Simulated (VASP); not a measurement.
Input of a VASP 6.6.1 run:

INCAR

```
PREC = Accurate ; ENCUT = 600
EDIFF = 1E-7 ; ISMEAR = 0
SIGMA = 0.03 ; LREAL = F
LASPH = T ; NELM = 80
ALGO = Normal ; ISIF = 3
LWAVE = F ; LCHARG = F
GGA = PE ; IBRION = 2
NSW = 90 ; EDIFFG = -0.005
LATTICE_CONSTRAINTS = .TRUE. .TRUE. .FALSE. ; KPAR = 4
```

File KPOINTS:

```
regular mesh
0
Gamma
  6 6 1
```

File POSCAR:

```
ReS2                                    
1.0
    6.4098556360     -0.0037263015      0.0000000000
    3.1444078234      5.7036392637      0.0000000000
    0.0000000000      0.0000000000     21.4741522500
  S               Re            
     8     4
Direct
     0.8083375904624462    0.8664758626268694    0.4184287762294508
     0.2703472235222125    0.9110528779221897    0.4268420420906338
     0.3075794789944222    0.3733729772088173    0.4369485670463446
     0.7699864335608340    0.4034993246575547    0.4448705689546336
     0.1372450437220200    0.2113039454737399    0.5551447619293518
     0.5996478454403062    0.2414350776779472    0.5630680966451950
     0.6368877707547741    0.7037511736905085    0.5731760622343289
     0.0988978387604069    0.7483245926208519    0.5815882079842489
     0.5149312929193743    0.9951336478695623    0.4974169384754540
     0.9419139666731338    0.0212269181661518    0.4993692419872713
     0.9653210270456982    0.5935742429051332    0.5006470837750863
     0.3923002381443719    0.6196691191806756    0.5025989326480159
```

Potentials or basis: VASP PAW PBE potentials, release 64 (S, Re).

Run with:

```bash
$ cat potpaw_PBE.64/S/POTCAR potpaw_PBE.64/Re/POTCAR > POTCAR
$ mpirun -np 4 vasp_std > vasp.out
```

Task: Predict the band gap on the k mesh.

Result: 1.43 eV, direct.

Forces on the atoms (eV/Å):
```
S    0.000 -0.004 -0.002
S    0.001 -0.002 -0.002
S    0.000  0.001  0.001
S    0.001  0.001  0.002
S   -0.001 -0.001 -0.002
S    0.000 -0.001 -0.001
S   -0.001  0.002  0.002
S    0.000  0.004  0.002
Re  -0.001  0.000  0.002
Re   0.001 -0.001  0.001
Re  -0.001  0.001 -0.001
Re   0.001  0.000 -0.002
```

Caveat: spin-orbit coupling is left out, which moves the levels of the heavy elements; without dispersion, layers of such crystals drift apart on relaxing, which shifts levels and gaps.

Run time: the PBE cell relaxation behind this (12 atoms in its input) took 19 min of wall time on 4 MPI ranks of AMD EPYC 9R45 (Zen 5). The host was shared, so the time is rough.
